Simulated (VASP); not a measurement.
# Rb4Bi3O12 (a cell with a defect) in VASP: single point with PBEsol

Aim: the single point of Rb4Bi3O12 (a cell with a defect) with PBEsol.

All numbers are computed with VASP 6.6.1; they aren't measurements. Logs are shortened: lines on timing, memory, paths and dates and some standing lists are left out, and cuts for length are marked.

### Step 1. The cell of the first run

The cell holds a defect, 19 atoms: a = 8.520 Å, b = 8.520 Å, c = 4.260 Å, α = 90.00°, β = 90.00°, γ = 90.00°.

### Step 2. Single point, PBEsol

Contents of INCAR:

```
PREC     = Accurate       # precision mode
ENCUT    = 520            # plane-wave cutoff, eV
EDIFF    = 1E-6           # SCF threshold, eV
ISMEAR   = 0              # smearing method
SIGMA    = 0.02           # smearing width, eV
LREAL    = False          # projectors in reciprocal space
LASPH    = True           # aspherical terms in the spheres
NELM     = 120            # most SCF steps
ALGO     = Normal         # electronic algorithm
ISIF     = 2              # what is computed and relaxed
LWAVE    = False          # write WAVECAR
LCHARG   = False          # write CHGCAR
GGA      = PS             # functional
NBANDS   = 92             # bands
GGA_COMPAT= False
```

Contents of KPOINTS:

```
Automatic mesh
0
Gamma
  2 2 3
  0.5 0.5 0
```

Contents of POSCAR:

```
Rb4Bi3O12
1.0
    8.5196440000      0.0000000000      0.0000000000
    0.0000000000      8.5196440000      0.0000000000
    0.0000000000      0.0000000000      4.2598220000
Rb O Bi
4 12 3
Direct
    0.0155751199      0.0155751199      0.0000000000
    0.0155751199      0.4844248801      0.0000000000
    0.4844248801      0.0155751199      0.0000000000
    0.4844248801      0.4844248801      0.0000000000
    0.2500000000      0.2500000000      0.0000000000
    0.2500000000     -0.0143168866      0.5000000000
   -0.0143168866      0.2500000000      0.5000000000
    0.2500000000      0.7500000000      0.0000000000
    0.2500000000      0.5143168866      0.5000000000
   -0.0048891919      0.7500000000      0.5000000000
    0.7500000000      0.2500000000      0.0000000000
    0.7500000000     -0.0048891919      0.5000000000
    0.5143168866      0.2500000000      0.5000000000
    0.7500000000      0.7500000000      0.0000000000
    0.7500000000      0.5048891919      0.5000000000
    0.5048891919      0.7500000000      0.5000000000
    0.2500000000      0.7500000000      0.5000000000
    0.7500000000      0.2500000000      0.5000000000
    0.7500000000      0.7500000000      0.5000000000
```

Potentials or basis: VASP PAW PBE potentials, release 64 (Rb_sv, O, Bi_d).

Command:

```sh
> cat potpaw_PBE.64/Rb_sv/POTCAR potpaw_PBE.64/O/POTCAR potpaw_PBE.64/Bi_d/POTCAR > POTCAR
> mpirun -np 1 vasp_std > vasp.out
```

OUTCAR:

```text
PREC = Accurate
   ENCUT = 520
   EDIFF = 1E-6
   ISMEAR = 0
   LREAL = False
   LASPH = True
   NELM = 120
   ISIF = 2
   GGA = PS

 ion  position               nearest neighbor table
   1  0.016  0.016  0.000-   5 2.82   6 2.93   7 2.93   6 2.93   7 2.93   8 3.02  11 3.02  10 3.11
                            12 3.11  10 3.11  12 3.11  14 3.20  17 3.69  18 3.69  17 3.69  18 3.69
   2  0.016  0.484  0.000-   5 2.82   7 2.93   9 2.93   7 2.93   9 2.93   8 3.02  11 3.02  10 3.11
                            15 3.11  10 3.11  15 3.11  14 3.20  17 3.69  18 3.69  17 3.69  18 3.69
   3  0.484  0.016  0.000-   5 2.82   6 2.93  13 2.93   6 2.93  13 2.93  11 3.02   8 3.02  12 3.11
                            12 3.11  16 3.11  16 3.11  14 3.20  17 3.69  18 3.69  17 3.69  18 3.69
   4  0.484  0.484  0.000-   5 2.82   9 2.93  13 2.93   9 2.93  13 2.93  11 3.02   8 3.02  15 3.11
                            16 3.11  15 3.11  16 3.11  14 3.20  17 3.69  18 3.69  17 3.69  18 3.69
   5  0.250  0.250  0.000-   1 2.82   2 2.82   3 2.82   4 2.82
   6  0.250  0.986  0.500-  17 2.01   3 2.93   1 2.93   1 2.93   3 2.93
   7  0.986  0.250  0.500-  18 2.01   2 2.93   1 2.93   1 2.93   2 2.93
   8  0.250  0.750  0.000-  17 2.13  17 2.13   3 3.02   4 3.02   1 3.02   2 3.02
   9  0.250  0.514  0.500-  17 2.01   4 2.93   2 2.93   2 2.93   4 2.93
  10  0.995  0.750  0.500-  19 2.09  17 2.17   1 3.11   2 3.11   1 3.11   2 3.11
  11  0.750  0.250  0.000-  18 2.13  18 2.13   3 3.02   4 3.02   1 3.02   2 3.02
  12  0.750  0.995  0.500-  19 2.09  18 2.17   1 3.11   3 3.11   1 3.11   3 3.11
  13  0.514  0.250  0.500-  18 2.01   4 2.93   3 2.93   3 2.93   4 2.93
  14  0.750  0.750  0.000-  19 2.13  19 2.13   3 3.20   4 3.20   1 3.20   2 3.20
  15  0.750  0.505  0.500-  19 2.09  18 2.17   2 3.11   4 3.11   2 3.11   4 3.11
  16  0.505  0.750  0.500-  19 2.09  17 2.17   3 3.11   4 3.11   3 3.11   4 3.11
  17  0.250  0.750  0.500-   6 2.01   9 2.01   8 2.13   8 2.13  16 2.17  10 2.17   3 3.69   4 3.69
                             1 3.69   1 3.69   2 3.69   3 3.69   4 3.69   2 3.69
  18  0.750  0.250  0.500-   7 2.01  13 2.01  11 2.13  11 2.13  15 2.17  12 2.17   3 3.69   4 3.69
                             1 3.69   1 3.69   2 3.69   3 3.69   4 3.69   2 3.69
  19  0.750  0.750  0.500-  10 2.09  12 2.09  15 2.09  16 2.09  14 2.13  14 2.13   3 3.84   4 3.84
                             1 3.84   1 3.84   2 3.84   3 3.84   4 3.84   2 3.84

  LATTYP: Found a simple tetragonal cell.
 ALAT       =     8.5196440000
 C/A-ratio  =     0.5000000000

  Lattice vectors:

 A1 = (   8.5196440000,   0.0000000000,   0.0000000000)
 A2 = (   0.0000000000,   8.5196440000,   0.0000000000)
 A3 = (   0.0000000000,   0.0000000000,   4.2598220000)

Analysis of symmetry for initial positions (statically):
=====================================================================
 Subroutine PRICEL returns:
 Original cell was already a primitive cell.

 Routine SETGRP: Setting up the symmetry group for a
 simple tetragonal supercell.

 Subroutine GETGRP returns: Found 16 space group operations
 (whereof  4 operations were pure point group operations)
 out of a pool of 16 trial point group operations.

The static configuration has the point symmetry C_2v.
 The point group associated with its full space group is D_4h.

Analysis of symmetry for dynamics (positions and initial velocities):
=====================================================================
 Subroutine PRICEL returns:
 Original cell was already a primitive cell.

 Routine SETGRP: Setting up the symmetry group for a
 simple tetragonal supercell.

 Subroutine GETGRP returns: Found 16 space group operations
 (whereof  4 operations were pure point group operations)
 out of a pool of 16 trial point group operations.

The dynamic configuration has the point symmetry C_2v.
 The point group associated with its full space group is D_4h.

 Subroutine INISYM returns: Found 16 space group operations
 (whereof  4 operations are pure point group operations),
 and found     1 'primitive' translations

----------------------------------------------------------------------------------------

                                     Primitive cell

  volume of cell :     309.1963

  direct lattice vectors                    reciprocal lattice vectors
     8.519644000  0.000000000  0.000000000     0.117375796  0.000000000  0.000000000
     0.000000000  8.519644000  0.000000000     0.000000000  0.117375796  0.000000000
     0.000000000  0.000000000  4.259822000     0.000000000  0.000000000  0.234751593

  length of vectors
     8.519644000  8.519644000  4.259822000     0.117375796  0.117375796  0.234751593

  position of ions in fractional coordinates (direct lattice)
     0.015575120  0.015575120  0.000000000
     0.015575120  0.484424880  0.000000000
     0.484424880  0.015575120  0.000000000
     0.484424880  0.484424880  0.000000000
     0.250000000  0.250000000  0.000000000
     0.250000000  0.985683113  0.500000000
[... 11 lines left out ...]
     0.750000000  0.250000000  0.500000000
     0.750000000  0.750000000  0.500000000

  ion indices of the primitive-cell ions
   primitive index   ion index
                 1           1
                 2           2
                 3           3
                 4           4
                 5           5
                 6           6
[... 11 lines left out ...]
                18          18
                19          19

----------------------------------------------------------------------------------------

 KPOINTS: Automatic mesh

Automatic generation of k-mesh.
 Grid dimensions read from file:
 generate k-points for:    2    2    3

 Generating k-lattice:

  Cartesian coordinates                     Fractional coordinates (reciprocal lattice)
     0.058687898  0.000000000  0.000000000     0.500000000  0.000000000  0.000000000
     0.000000000  0.058687898  0.000000000     0.000000000  0.500000000  0.000000000
     0.000000000  0.000000000  0.078250531     0.000000000  0.000000000  0.333333333

  Length of vectors
     0.058687898  0.058687898  0.078250531

  Shift w.r.t. Gamma in fractional coordinates (k-lattice)
     0.500000000  0.500000000  0.000000000

 Subroutine IBZKPT returns following result:
 ===========================================

 Found      2 irreducible k-points:

 Following reciprocal coordinates:
            Coordinates               Weight
  0.250000  0.250000  0.000000      4.000000
  0.250000  0.250000  0.333333      8.000000
   k-points           NKPTS =      2   k-points in BZ     NKDIM =      2   number of bands    NBANDS=     92
   number of dos      NEDOS =    301   number of ions     NIONS =     19
   total plane-waves  NPLWV = 131072
   dimension x,y,z NGX =    64 NGY =   64 NGZ =   32
   dimension x,y,z NGXF=   128 NGYF=  128 NGZF=   64
   ions per type =               4  12   3
   NGX,Y,Z   is equivalent  to a cutoff of  12.49, 12.49, 12.49 a.u.
   NGXF,Y,Z  is equivalent  to a cutoff of  24.98, 24.98, 24.98 a.u.
 SYSTEM =  unknown system
   PREC   = accura    normal or accurate (medium, high low for compatibility)
   ISTART =      0    job   : 0-new  1-cont  2-samecut
   ICHARG =      2    charge: 1-file 2-atom 10-const
   ISPIN  =      1    spin polarized calculation?
   LNONCOLLINEAR =      F non collinear calculations
   LSORBIT =      F    spin-orbit coupling
   LASPH  =      T    aspherical Exc in radial PAW
   ENCUT  =  520.0 eV  38.22 Ry    6.18 a.u.  15.84 15.84  7.92*2*pi/ulx,y,z
   NELM   =    120;   NELMIN=  2; NELMDL= -5     # of ELM steps
   EDIFF  = 0.1E-05   stopping-criterion for ELM
   LREAL  =      F    real-space projection
   EDIFFG = 0.1E-04   stopping-criterion for IOM
   NSW    =      0    number of steps for IOM
   IBRION =     -1    ionic relax: 0-MD 1-quasi-New 2-CG
   NFREE  =      0    steps in history (QN), initial steepest desc. (CG)
   ISIF   =      2    stress and relaxation
   ISYM   =      2    0-nonsym 1-usesym 2-fastsym
   POTIM  = 0.5000    time-step for ionic-motion
   TEBEG  =    0.0;   TEEND  =   0.0 temperature during run
   PSTRESS=    0.0 pullay stress
   NELECT =     153.0000    total number of electrons
   NUPDOWN=      -1.0000    fix difference up-down
   EMIN   =  10.00;   EMAX   =-10.00  energy-range for DOS
   EFERMI =   0.00;   METHOD = LEGACY
   ISMEAR =     0;   SIGMA  =   0.02  broadening in eV -4-tet -1-fermi 0-gaus
   EFERMI_NEDOS =   21; number of points for ismear=-14 and -15
   IALGO  =     38    algorithm
   IMIX   =      4    mixing-type and parameters
     AMIX     =   0.40;   BMIX     =  1.00
     AMIX_MAG =   1.60;   BMIX_MAG =  1.00
  volume/ion in A,a.u.               =      16.27       109.82
  Fermi-wavevector in a.u.,A,eV,Ry     =   1.294873  2.446955 22.812837  1.676696
  Thomas-Fermi vector in A             =   2.426428
   LORBIT       =      0    0 simple, 1 ext, 2 COOP (PROOUT), +10 PAW based schemes
   GGA     = PS    functional components
   LHFCALC =     F    Hartree Fock is set to
   AEXX    =    0.0000 exact exchange contribution
   IVDW    =     0    specifies the selected vdW correction
   LEPSILON=     F    determine dielectric tensor
   LRPA    =     F    only Hartree local field effects (RPA)
 non-spin polarized calculation
 Gauss-broadening in eV      SIGMA  =   0.02
  energy-cutoff  :      520.00
  volume of cell :      309.20
 maximum number of plane-waves:      8335
 NGX is ok and might be reduce to    64
   NGX = 31   NGY = 31   NGZ = 15

 number of electron     152.9999985 magnetization

 Free energy of the ion-electron system (eV)
  ---------------------------------------------------
  ext. energy  EPLUGINS =         0.00000000
  ---------------------------------------------------
  free energy    TOTEN  =       -91.34094840 eV

  energy without entropy =      -91.33211256  energy(sigma->0) =      -91.33653048

 E-fermi :   1.0383     XC(G=0): -10.0551

 val. band max:        1.0080640092   @ k =   0.2500   0.2500   0.3333
 cond. band min:       1.0525719554   @ k =   0.2500   0.2500   0.3333
 fundamental gap:      0.0445079462
 Fermi energy:         1.0383050911

 k-point     1 :       0.2500    0.2500    0.0000
  band No.  band energies     occupation
      1     -22.1939      2.00000
      2     -22.1656      2.00000
      3     -22.1650      2.00000
      4     -22.1427      2.00000
      5     -21.0567      2.00000
      6     -21.0537      2.00000
[... 80 lines left out ...]
     87       9.5355      0.00000
     88       9.6775      0.00000

 k-point     2 :       0.2500    0.2500    0.3333
  band No.  band energies     occupation
      1     -22.1709      2.00000
      2     -22.1481      2.00000
      3     -22.1480      2.00000
      4     -22.1285      2.00000
      5     -21.0347      2.00000
      6     -21.0116      2.00000
[... 80 lines left out ...]
     87       9.1317      0.00000
     88       9.5166      0.00000
 [bands above 88 left out]

------------------------ aborting loop because EDIFF is reached ----------------------------------------

  FORCE on cell =-STRESS in cart. coord.  units (eV):
  Direction    XX          YY          ZZ          XY          YZ          ZX
  --------------------------------------------------------------------------------------
  -------------------------------------------------------------------------------------
  Total        2.8167732      2.8167732      1.5086737      0.0000000     -0.0000000      0.0000000
  in kB       14.5958071     14.5958071      7.8175660      0.0000000     -0.0000000      0.0000000
  external PRESSURE =      12.3363934 kB  Pullay stress =       0.0000000 kB

 VOLUME and BASIS-vectors are now :
 -----------------------------------------------------------------------------
  energy-cutoff  :      520.00
  volume of cell :      309.20
      direct lattice vectors                 reciprocal lattice vectors
     8.519644000  0.000000000  0.000000000     0.117375796  0.000000000  0.000000000
     0.000000000  8.519644000  0.000000000     0.000000000  0.117375796  0.000000000
     0.000000000  0.000000000  4.259822000     0.000000000  0.000000000  0.234751593

 POSITION                                       TOTAL-FORCE (eV/Angst)
 -----------------------------------------------------------------------------------
      0.13269      0.13269      0.00000        -0.002742     -0.002742     -0.000000
      0.13269      4.12713      0.00000        -0.002742      0.002742     -0.000000
      4.12713      0.13269      0.00000         0.002742     -0.002742     -0.000000
      4.12713      4.12713      0.00000         0.002742      0.002742     -0.000000
      2.12991      2.12991      0.00000         0.000000     -0.000000     -0.000000
      2.12991      8.39767      2.12991         0.000000      0.072894      0.000000
[... 11 lines left out ...]
      6.38973      2.12991      2.12991         0.000000     -0.000000     -0.000000
      6.38973      6.38973      2.12991         0.000000     -0.000000     -0.000000
 -----------------------------------------------------------------------------------
    total drift:                                0.000000      0.000000      0.000000

  FREE ENERGIE OF THE ION-ELECTRON SYSTEM (eV)
  ---------------------------------------------------
  free  energy   TOTEN  =       -91.3409483982 eV

  energy  without entropy=      -91.3321125628  energy(sigma->0) =      -91.33653048
```

Run time: 2.5 min. Hardware: 1 thread of Intel Xeon Platinum 8375C at 2.90GHz (Ice Lake), shared host; peak memory 0.35 GiB.

Results:

| Item | Value |
| --- | --- |
| Free energy | -91.3409 eV |
| Pressure | 1.2 GPa |
| Largest force | 0.073 eV/Å |
| Band gap on the k mesh | zero (an odd number of electrons rules out a gap without spin polarisation) |

Forces on the atoms (eV/Å):
```
Rb  -0.003 -0.003  0.000
Rb  -0.003  0.003  0.000
Rb   0.003 -0.003  0.000
Rb   0.003  0.003  0.000
O    0.000  0.000  0.000
O    0.000  0.073  0.000
O    0.073  0.000  0.000
O    0.000  0.000  0.000
O    0.000 -0.073  0.000
O    0.038  0.000  0.000
O    0.000  0.000  0.000
O    0.000  0.038  0.000
O   -0.073  0.000  0.000
O    0.000  0.000  0.000
O    0.000 -0.038  0.000
O   -0.038  0.000  0.000
Bi   0.000  0.000  0.000
Bi   0.000  0.000  0.000
Bi   0.000  0.000  0.000
```

Caveat: the k points lie up to 0.49 Å⁻¹ apart, too coarse for converged energies and pressures of a metal; the PAW data sets were made with another functional, which shifts forces and pressure a little; spin-orbit coupling is left out, which moves the levels of the heavy elements; an odd number of electrons without spin polarisation forces a metal; a magnetic or distorted state may lie lower.
